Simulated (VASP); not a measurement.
# TaRu (P4/mmm) in VASP: further runs

One crystal, TaRu, is run at these levels: PBEsol; tasks: single point.

All numbers are computed with VASP 6.6.1; they aren't measurements. Logs are shortened: lines on timing, memory, paths and dates and some standing lists are left out, and cuts for length are marked.

## 1. The undisturbed crystal

The structure is tetragonal, space group P4/mmm (No. 123). The conventional cell has a = 3.023 Å, b = 3.023 Å, c = 3.387 Å, α = 90.00°, β = 90.00°, γ = 90.00°. Around Ta (site symmetry 4/mmm) lie 8 Ru at 2.73 Å and 4 Ta at 3.02 Å. Around Ru (site symmetry 4/mmm) lie 8 Ta at 2.73 Å and 4 Ru at 3.02 Å.

## 2. Single point, PBEsol (equal strain along all axes, cell held, atoms relaxed: -3.0 %)

The input, INCAR:

```
PREC = Accurate
ENCUT = 520
EDIFF = 1E-7
ISMEAR = 0
SIGMA = 0.1
LREAL = F
LASPH = T
NELM = 100
ALGO = Normal
ISIF = 2
LWAVE = F
LCHARG = F
GGA = PS
NBANDS = 20
```

The input, KPOINTS:

```
regular mesh
0
Gamma
  18 18 16
```

The input, POSCAR:

```
TaRu
1.0
    2.9327528546      0.0000000000      0.0000000000
    0.0000000000      2.9327528546      0.0000000000
    0.0000000000      0.0000000000      3.2856123956
Ta Ru
1 1
Direct
    0.5000000000      0.5000000000      0.5000000000
    0.0000000000      0.0000000000      0.0000000000
```

Potentials or basis: VASP PAW PBE potentials, release 64 (Ta_pv, Ru_pv).

The run is started by

```bash
$ cat potpaw_PBE.64/Ta_pv/POTCAR potpaw_PBE.64/Ru_pv/POTCAR > POTCAR
$ mpirun -np 1 vasp_std > vasp.out
```

OUTCAR:

```text
PREC = Accurate
   ENCUT = 520
   EDIFF = 1E-7
   ISMEAR = 0
   LREAL = F
   LASPH = T
   NELM = 100
   ISIF = 2
   GGA = PS

 ion  position               nearest neighbor table
   1  0.500  0.500  0.500-   2 2.65   2 2.65   2 2.65   2 2.65   2 2.65   2 2.65   2 2.65   2 2.65

   2  0.000  0.000  0.000-   1 2.65   1 2.65   1 2.65   1 2.65   1 2.65   1 2.65   1 2.65   1 2.65

  LATTYP: Found a simple tetragonal cell.
 ALAT       =     2.9327528546
 C/A-ratio  =     1.1203168349

  Lattice vectors:

 A1 = (   2.9327528546,   0.0000000000,   0.0000000000)
 A2 = (   0.0000000000,   2.9327528546,   0.0000000000)
 A3 = (   0.0000000000,   0.0000000000,   3.2856123956)

Analysis of symmetry for initial positions (statically):
=====================================================================
 Subroutine PRICEL returns:
 Original cell was already a primitive cell.

 Routine SETGRP: Setting up the symmetry group for a
 simple tetragonal supercell.

 Subroutine GETGRP returns: Found 16 space group operations
 (whereof 16 operations were pure point group operations)
 out of a pool of 16 trial point group operations.

The static configuration has the point symmetry D_4h.

Analysis of symmetry for dynamics (positions and initial velocities):
=====================================================================
 Subroutine PRICEL returns:
 Original cell was already a primitive cell.

 Routine SETGRP: Setting up the symmetry group for a
 simple tetragonal supercell.

 Subroutine GETGRP returns: Found 16 space group operations
 (whereof 16 operations were pure point group operations)
 out of a pool of 16 trial point group operations.

The dynamic configuration has the point symmetry D_4h.

 Subroutine INISYM returns: Found 16 space group operations
 (whereof 16 operations are pure point group operations),
 and found     1 'primitive' translations

----------------------------------------------------------------------------------------

                                     Primitive cell

  volume of cell :      28.2597

  direct lattice vectors                    reciprocal lattice vectors
     2.932752855  0.000000000  0.000000000     0.340976567  0.000000000  0.000000000
     0.000000000  2.932752855  0.000000000     0.000000000  0.340976567  0.000000000
     0.000000000  0.000000000  3.285612396     0.000000000  0.000000000  0.304357264

  length of vectors
     2.932752855  2.932752855  3.285612396     0.340976567  0.340976567  0.304357264

  position of ions in fractional coordinates (direct lattice)
     0.500000000  0.500000000  0.500000000
     0.000000000  0.000000000  0.000000000

  ion indices of the primitive-cell ions
   primitive index   ion index
                 1           1
                 2           2

----------------------------------------------------------------------------------------

 KPOINTS: regular mesh

Automatic generation of k-mesh.
 Grid dimensions read from file:
 generate k-points for:   18   18   16

 Generating k-lattice:

  Cartesian coordinates                     Fractional coordinates (reciprocal lattice)
     0.018943143  0.000000000  0.000000000     0.055555556  0.000000000  0.000000000
     0.000000000  0.018943143  0.000000000     0.000000000  0.055555556  0.000000000
     0.000000000  0.000000000  0.019022329     0.000000000  0.000000000  0.062500000

  Length of vectors
     0.018943143  0.018943143  0.019022329

  Shift w.r.t. Gamma in fractional coordinates (k-lattice)
     0.000000000  0.000000000  0.000000000

 Subroutine IBZKPT returns following result:
 ===========================================

 Found    495 irreducible k-points:

 Following reciprocal coordinates:
            Coordinates               Weight
  0.000000  0.000000  0.000000      1.000000
  0.055556  0.000000  0.000000      4.000000
  0.111111  0.000000  0.000000      4.000000
  0.166667  0.000000  0.000000      4.000000
  0.222222  0.000000  0.000000      4.000000
  0.277778  0.000000  0.000000      4.000000
[... 16 lines left out ...]
  0.277778  0.111111  0.000000      8.000000
  0.333333  0.111111  0.000000      8.000000
 [... further k-points ...]
   k-points           NKPTS =    495   k-points in BZ     NKDIM =    495   number of bands    NBANDS=     20
   number of dos      NEDOS =    301   number of ions     NIONS =      2
   total plane-waves  NPLWV =  13824
   dimension x,y,z NGX =    24 NGY =   24 NGZ =   24
   dimension x,y,z NGXF=    48 NGYF=   48 NGZF=   48
   ions per type =               1   1
   NGX,Y,Z   is equivalent  to a cutoff of  13.60, 13.60, 12.14 a.u.
   NGXF,Y,Z  is equivalent  to a cutoff of  27.21, 27.21, 24.29 a.u.
 SYSTEM =  unknown system
   PREC   = accura    normal or accurate (medium, high low for compatibility)
   ISTART =      0    job   : 0-new  1-cont  2-samecut
   ICHARG =      2    charge: 1-file 2-atom 10-const
   ISPIN  =      1    spin polarized calculation?
   LNONCOLLINEAR =      F non collinear calculations
   LSORBIT =      F    spin-orbit coupling
   LASPH  =      T    aspherical Exc in radial PAW
   ENCUT  =  520.0 eV  38.22 Ry    6.18 a.u.   5.45  5.45  6.11*2*pi/ulx,y,z
   NELM   =    100;   NELMIN=  2; NELMDL= -5     # of ELM steps
   EDIFF  = 0.1E-06   stopping-criterion for ELM
   LREAL  =      F    real-space projection
   EDIFFG = 0.1E-05   stopping-criterion for IOM
   NSW    =      0    number of steps for IOM
   IBRION =     -1    ionic relax: 0-MD 1-quasi-New 2-CG
   NFREE  =      0    steps in history (QN), initial steepest desc. (CG)
   ISIF   =      2    stress and relaxation
   ISYM   =      2    0-nonsym 1-usesym 2-fastsym
   POTIM  = 0.5000    time-step for ionic-motion
   TEBEG  =    0.0;   TEEND  =   0.0 temperature during run
   PSTRESS=    0.0 pullay stress
   NELECT =      25.0000    total number of electrons
   NUPDOWN=      -1.0000    fix difference up-down
   EMIN   =  10.00;   EMAX   =-10.00  energy-range for DOS
   EFERMI =   0.00;   METHOD = LEGACY
   ISMEAR =     0;   SIGMA  =   0.10  broadening in eV -4-tet -1-fermi 0-gaus
   EFERMI_NEDOS =   21; number of points for ismear=-14 and -15
   IALGO  =     38    algorithm
   IMIX   =      4    mixing-type and parameters
     AMIX     =   0.40;   BMIX     =  1.00
     AMIX_MAG =   1.60;   BMIX_MAG =  1.00
  volume/ion in A,a.u.               =      14.13        95.35
  Fermi-wavevector in a.u.,A,eV,Ry     =   1.571565  2.969828 33.603904  2.469817
  Thomas-Fermi vector in A             =   2.673130
   LORBIT       =      0    0 simple, 1 ext, 2 COOP (PROOUT), +10 PAW based schemes
   GGA     = PS    functional components
   LHFCALC =     F    Hartree Fock is set to
   AEXX    =    0.0000 exact exchange contribution
   IVDW    =     0    specifies the selected vdW correction
   LEPSILON=     F    determine dielectric tensor
   LRPA    =     F    only Hartree local field effects (RPA)
 non-spin polarized calculation
 Gauss-broadening in eV      SIGMA  =   0.10
  energy-cutoff  :      520.00
  volume of cell :       28.26
 maximum number of plane-waves:       784
 NGX is ok and might be reduce to    24
   NGX = 11   NGY = 11   NGZ = 13

 number of electron      25.0000008 magnetization

 Free energy of the ion-electron system (eV)
  ---------------------------------------------------
  ext. energy  EPLUGINS =         0.00000000
  ---------------------------------------------------
  free energy    TOTEN  =       -23.05835817 eV

  energy without entropy =      -23.04925436  energy(sigma->0) =      -23.05380626

 E-fermi :  10.6886     XC(G=0): -14.0379

 val. band max:       10.6883463842   @ k =   0.5000   0.1111   0.4375
 cond. band min:      10.6922893296   @ k =   0.4444   0.0000   0.2500
 fundamental gap:      0.0039429454
 Fermi energy:        10.6885575318

 k-point     1 :       0.0000    0.0000    0.0000
  band No.  band energies     occupation
      1     -32.4413      2.00000
      2     -32.3162      2.00000
      3     -32.3162      2.00000
      4     -23.8970      2.00000
      5     -23.7020      2.00000
      6     -23.7020      2.00000
[... 12 lines left out ...]
     19      21.0433      0.00000
     20      21.0433      0.00000

 k-point     2 :       0.0556    0.0000    0.0000
  band No.  band energies     occupation
      1     -32.4397      2.00000
      2     -32.3235      2.00000
      3     -32.3151      2.00000
      4     -23.8973      2.00000
      5     -23.7251      2.00000
      6     -23.7014      2.00000
[... 12 lines left out ...]
     19      20.7701      0.00000
     20      21.0857      0.00000

 k-point     3 :       0.1111    0.0000    0.0000
  band No.  band energies     occupation
      1     -32.4351      2.00000
      2     -32.3442      2.00000
      3     -32.3119      2.00000
      4     -23.8982      2.00000
      5     -23.7911      2.00000
      6     -23.6996      2.00000
[... 12 lines left out ...]
     19      20.0698      0.00000
     20      21.0858      0.00000

 k-point     4 :       0.1667    0.0000    0.0000
  band No.  band energies     occupation
      1     -32.4280      2.00000
      2     -32.3759      2.00000
      3     -32.3069      2.00000
      4     -23.8995      2.00000
      5     -23.8909      2.00000
      6     -23.6968      2.00000
[... 12 lines left out ...]
     19      21.0859      0.00000
     20      21.1372      0.00000

 k-point     5 :       0.2222    0.0000    0.0000
  band No.  band energies     occupation
      1     -32.4193      2.00000
      2     -32.4146      2.00000
      3     -32.3008      2.00000
      4     -24.0113      2.00000
      5     -23.9011      2.00000
      6     -23.6934      2.00000
[... 12 lines left out ...]
     19      21.0858      0.00000
     20      22.5568      0.00000
[... 353 lines left out ...]
      6     -23.7768      2.00000
[... 12 lines left out ...]
     19      21.0849      0.00000
     20      21.6489      0.00000

 k-point    22 :       0.2222    0.1111    0.0000
  band No.  band energies     occupation
      1     -32.4143      2.00000
      2     -32.4132      2.00000
      3     -32.3306      2.00000
      4     -24.0035      2.00000
      5     -23.8979      2.00000
      6     -23.7721      2.00000
[... 12 lines left out ...]
     19      21.0854      0.00000
     20      22.8217      0.00000

 k-point    23 :       0.2778    0.1111    0.0000
  band No.  band energies     occupation
      1     -32.4548      2.00000
      2     -32.4055      2.00000
      3     -32.3254      2.00000
      4     -24.1252      2.00000
      5     -23.8978      2.00000
      6     -23.7661      2.00000
[... 12 lines left out ...]
     19      21.0855      0.00000
     20      24.1040      0.00000

 k-point    24 :       0.3333    0.1111    0.0000
  band No.  band energies     occupation
      1     -32.4938      2.00000
      2     -32.3972      2.00000
      3     -32.3204      2.00000
      4     -24.2377      2.00000
      5     -23.8978      2.00000
      6     -23.7603      2.00000
[... 12 lines left out ...]
     19      21.0853      0.00000
     20      24.1992      0.00000

 [... further k-points ...]
[... 5 lines left out ...]
  --------------------------------------------------------------------------------------
  -------------------------------------------------------------------------------------
  Total        5.5490151      5.5490151      5.2654700      0.0000000      0.0000000     -0.0000000
  in kB      314.6003690    314.6003690    298.5248332      0.0000000      0.0000000     -0.0000000
  external PRESSURE =     309.2418571 kB  Pullay stress =       0.0000000 kB

 VOLUME and BASIS-vectors are now :
 -----------------------------------------------------------------------------
  energy-cutoff  :      520.00
  volume of cell :       28.26
      direct lattice vectors                 reciprocal lattice vectors
     2.932752855  0.000000000  0.000000000     0.340976567  0.000000000  0.000000000
     0.000000000  2.932752855  0.000000000     0.000000000  0.340976567  0.000000000
     0.000000000  0.000000000  3.285612396     0.000000000  0.000000000  0.304357264

 POSITION                                       TOTAL-FORCE (eV/Angst)
 -----------------------------------------------------------------------------------
      1.46638      1.46638      1.64281         0.000000      0.000000      0.000000
      0.00000      0.00000      0.00000         0.000000      0.000000      0.000000
 -----------------------------------------------------------------------------------
    total drift:                                0.000000      0.000000     -0.000000

  FREE ENERGIE OF THE ION-ELECTRON SYSTEM (eV)
  ---------------------------------------------------
  free  energy   TOTEN  =       -23.0583581681 eV

  energy  without entropy=      -23.0492543603  energy(sigma->0) =      -23.05380626
```

It took 100 s on 1 thread of Intel Xeon Platinum 8488C (Sapphire Rapids), shared host; peak memory 0.37 GiB.

Results:

| Quantity | Value |
| --- | --- |
| Free energy | -23.0584 eV |
| Pressure | 30.9 GPa |
| Band gap on the k mesh | none (metal or under the smearing width) |

Caveat: so large a pressure means that the cell lies far from this level's equilibrium, or that cutoff or potentials fall short; the potentials were made for another functional, which shifts forces and pressure. Spin-orbit coupling is left out, which matters for the levels of Ta.

## 3. Single point, PBEsol (equal strain along all axes, cell held, atoms relaxed: -4.5 %)

The input, INCAR:

```
SYSTEM = TaRu
PREC     = Accurate       ! precision mode
ENCUT    = 520            ! plane-wave cutoff, eV
EDIFF    = 1E-6           ! SCF threshold, eV
ISMEAR   = 0              ! smearing method
SIGMA    = 0.1            ! smearing width, eV
LREAL    = .False.        ! projectors in reciprocal space
LASPH    = .True.         ! aspherical terms in the spheres
NELM     = 100            ! most SCF steps
ALGO     = Normal         ! electronic algorithm
ISIF     = 2              ! what is computed and relaxed
LWAVE    = .False.        ! write WAVECAR
LCHARG   = .True.         ! write CHGCAR
GGA      = PS             ! functional
LELF     = .True.         ! ELF
LVHAR    = .True.       
NBANDS   = 20             ! bands
```

The input, KPOINTS:

```
regular mesh
0
Gamma
  18 18 16
  0 0 0
```

The input, POSCAR:

```
TaRu
1.0
    2.8874010063      0.0000000000      0.0000000000
    0.0000000000      2.8874010063      0.0000000000
    0.0000000000      0.0000000000      3.2348039565
Ta Ru
1 1
Direct
    0.5000000000      0.5000000000      0.5000000000
    0.0000000000      0.0000000000      0.0000000000
```

Potentials or basis: VASP PAW PBE potentials, release 64 (Ta_pv, Ru_pv).

The run is started by

```bash
$ cat potpaw_PBE.64/Ta_pv/POTCAR potpaw_PBE.64/Ru_pv/POTCAR > POTCAR
$ mpirun -np 1 vasp_std > vasp.out
```

OUTCAR:

```text
SYSTEM = TaRu
   PREC = Accurate
   ENCUT = 520
   EDIFF = 1E-6
   ISMEAR = 0
   LREAL = .False.
   LASPH = .True.
   NELM = 100
   ISIF = 2
   GGA = PS

 ion  position               nearest neighbor table
   1  0.500  0.500  0.500-   2 2.60   2 2.60   2 2.60   2 2.60   2 2.60   2 2.60   2 2.60   2 2.60

   2  0.000  0.000  0.000-   1 2.60   1 2.60   1 2.60   1 2.60   1 2.60   1 2.60   1 2.60   1 2.60

  LATTYP: Found a simple tetragonal cell.
 ALAT       =     2.8874010063
 C/A-ratio  =     1.1203168349

  Lattice vectors:

[... 742 lines left out ...]

  FORCE on cell =-STRESS in cart. coord.  units (eV):
  Direction    XX          YY          ZZ          XY          YZ          ZX
  --------------------------------------------------------------------------------------
  -------------------------------------------------------------------------------------
  Total        8.7827459      8.7827459      8.4166192      0.0000000     -0.0000000     -0.0000000
  in kB      521.7695463    521.7695463    500.0185178      0.0000000     -0.0000000     -0.0000000
  external PRESSURE =     514.5192035 kB  Pullay stress =       0.0000000 kB

 VOLUME and BASIS-vectors are now :
 -----------------------------------------------------------------------------
  energy-cutoff  :      520.00
  volume of cell :       26.97
      direct lattice vectors                 reciprocal lattice vectors
     2.887401006  0.000000000  0.000000000     0.346332220  0.000000000  0.000000000
     0.000000000  2.887401006  0.000000000     0.000000000  0.346332220  0.000000000
     0.000000000  0.000000000  3.234803956     0.000000000  0.000000000  0.309137745

 POSITION                                       TOTAL-FORCE (eV/Angst)
 -----------------------------------------------------------------------------------
      1.44370      1.44370      1.61740         0.000000      0.000000      0.000000
      0.00000      0.00000      0.00000         0.000000      0.000000      0.000000
 -----------------------------------------------------------------------------------
    total drift:                                0.000000      0.000000     -0.000000

  FREE ENERGIE OF THE ION-ELECTRON SYSTEM (eV)
  ---------------------------------------------------
  free  energy   TOTEN  =       -22.7288295575 eV

  energy  without entropy=      -22.7201684191  energy(sigma->0) =      -22.72449899
```

It took 99 s on 1 thread of Intel Xeon Platinum 8488C (Sapphire Rapids), shared host; peak memory 0.36 GiB.

What came out:

| Quantity | Value |
| --- | --- |
| Free energy | -22.7288 eV |
| Pressure | 51.5 GPa |
| Band gap on the k mesh | none (metal or under the smearing width) |

Caveat: so large a pressure means that the cell lies far from this level's equilibrium, or that cutoff or potentials fall short; the potentials were made for another functional, which shifts forces and pressure.

## 4. Single point, PBEsol (equal strain along all axes, cell held, atoms relaxed: +4.5 %)

The input, INCAR:

```
SYSTEM = TaRu
ALGO = Normal
EDIFF = 1E-6
ENCUT = 520
GGA = PS
ISIF = 2
ISMEAR = 0
LASPH = .TRUE.
LCHARG = .FALSE.
LREAL = .FALSE.
LWAVE = .FALSE.
NBANDS = 20
NELM = 100
PREC = Accurate
SIGMA = 0.1
```

The input, KPOINTS:

```
k-points
0
G
  18 18 16
  0 0 0
```

The input, POSCAR:

```
TaRu
1.0
    3.1595120959      0.0000000000      0.0000000000
    0.0000000000      3.1595120959      0.0000000000
    0.0000000000      0.0000000000      3.5396545911
Ta Ru
1 1
Direct
    0.5000000000      0.5000000000      0.5000000000
    0.0000000000      0.0000000000      0.0000000000
```

The run is started by

```bash
$ cat potpaw_PBE.64/Ta_pv/POTCAR potpaw_PBE.64/Ru_pv/POTCAR > POTCAR
$ mpirun -np 1 vasp_std > vasp.out
```

It took 2.1 min on 1 thread of Intel Xeon Platinum 8488C (Sapphire Rapids), shared host; peak memory 0.43 GiB.

Results (log left out):

| Property | Result |
| --- | --- |
| Free energy | -22.8915 eV |
| Pressure | -27.2 GPa |
| Band gap on the k mesh | none (metal or under the smearing width) |

Stress tensor (GPa, compression positive):
```
-27.29   0.00   0.00
  0.00 -27.29   0.00
  0.00   0.00 -26.87
```

Levels at points of the mesh, in eV from the Fermi level:
| k point | band 10 | band 11 | band 12 | band 13 | band 14 | band 15 |
| --- | --- | --- | --- | --- | --- | --- |
| (0.00, 0.00, 0.00) | -2.01 | -2.01 | -1.23 | 0.37 | 1.59 | 3.74 |
| (0.50, 0.00, 0.00) | -2.26 | -1.68 | -1.61 | -1.00 | -0.58 | 0.53 |
| (0.50, 0.50, 0.00) | -3.91 | 0.22 | 0.99 | 1.13 | 1.13 | 2.66 |
| (0.00, 0.00, 0.50) | -2.08 | -1.54 | -1.54 | -0.68 | -0.11 | 0.82 |
| (0.50, 0.00, 0.50) | -2.88 | -0.77 | 0.38 | 0.41 | 0.47 | 0.91 |
| (0.50, 0.50, 0.50) | -2.79 | -2.21 | -2.21 | -0.32 | 0.25 | 3.18 |

Caveat: so large a pressure means that the cell lies far from this level's equilibrium, or that cutoff or potentials fall short; the potentials were made for another functional, which shifts forces and pressure.

## 5. The runs side by side

```tsv
cell	gap on the mesh (eV)	pressure (GPa)
equal strain along all axes, cell held, atoms relaxed: -3.0 %	none	30.9
equal strain along all axes, cell held, atoms relaxed: -4.5 %	none	51.5
equal strain along all axes, cell held, atoms relaxed: +4.5 %	none	-27.2
```

Alike in all rows: task single point; level PBEsol; potentials or basis VASP PAW PBE potentials, release 64 (Ta_pv, Ru_pv); no spin polarisation; k mesh 18 × 18 × 16; cutoff (eV) 520; smearing gaussian 0.1 eV.

Caveats: so large a pressure means that the cell lies far from this level's equilibrium, or that cutoff or potentials fall short; the potentials were made for another functional, which shifts forces and pressure.

Total energies depend on the potentials used, so only differences within one code and one set of settings carry meaning.
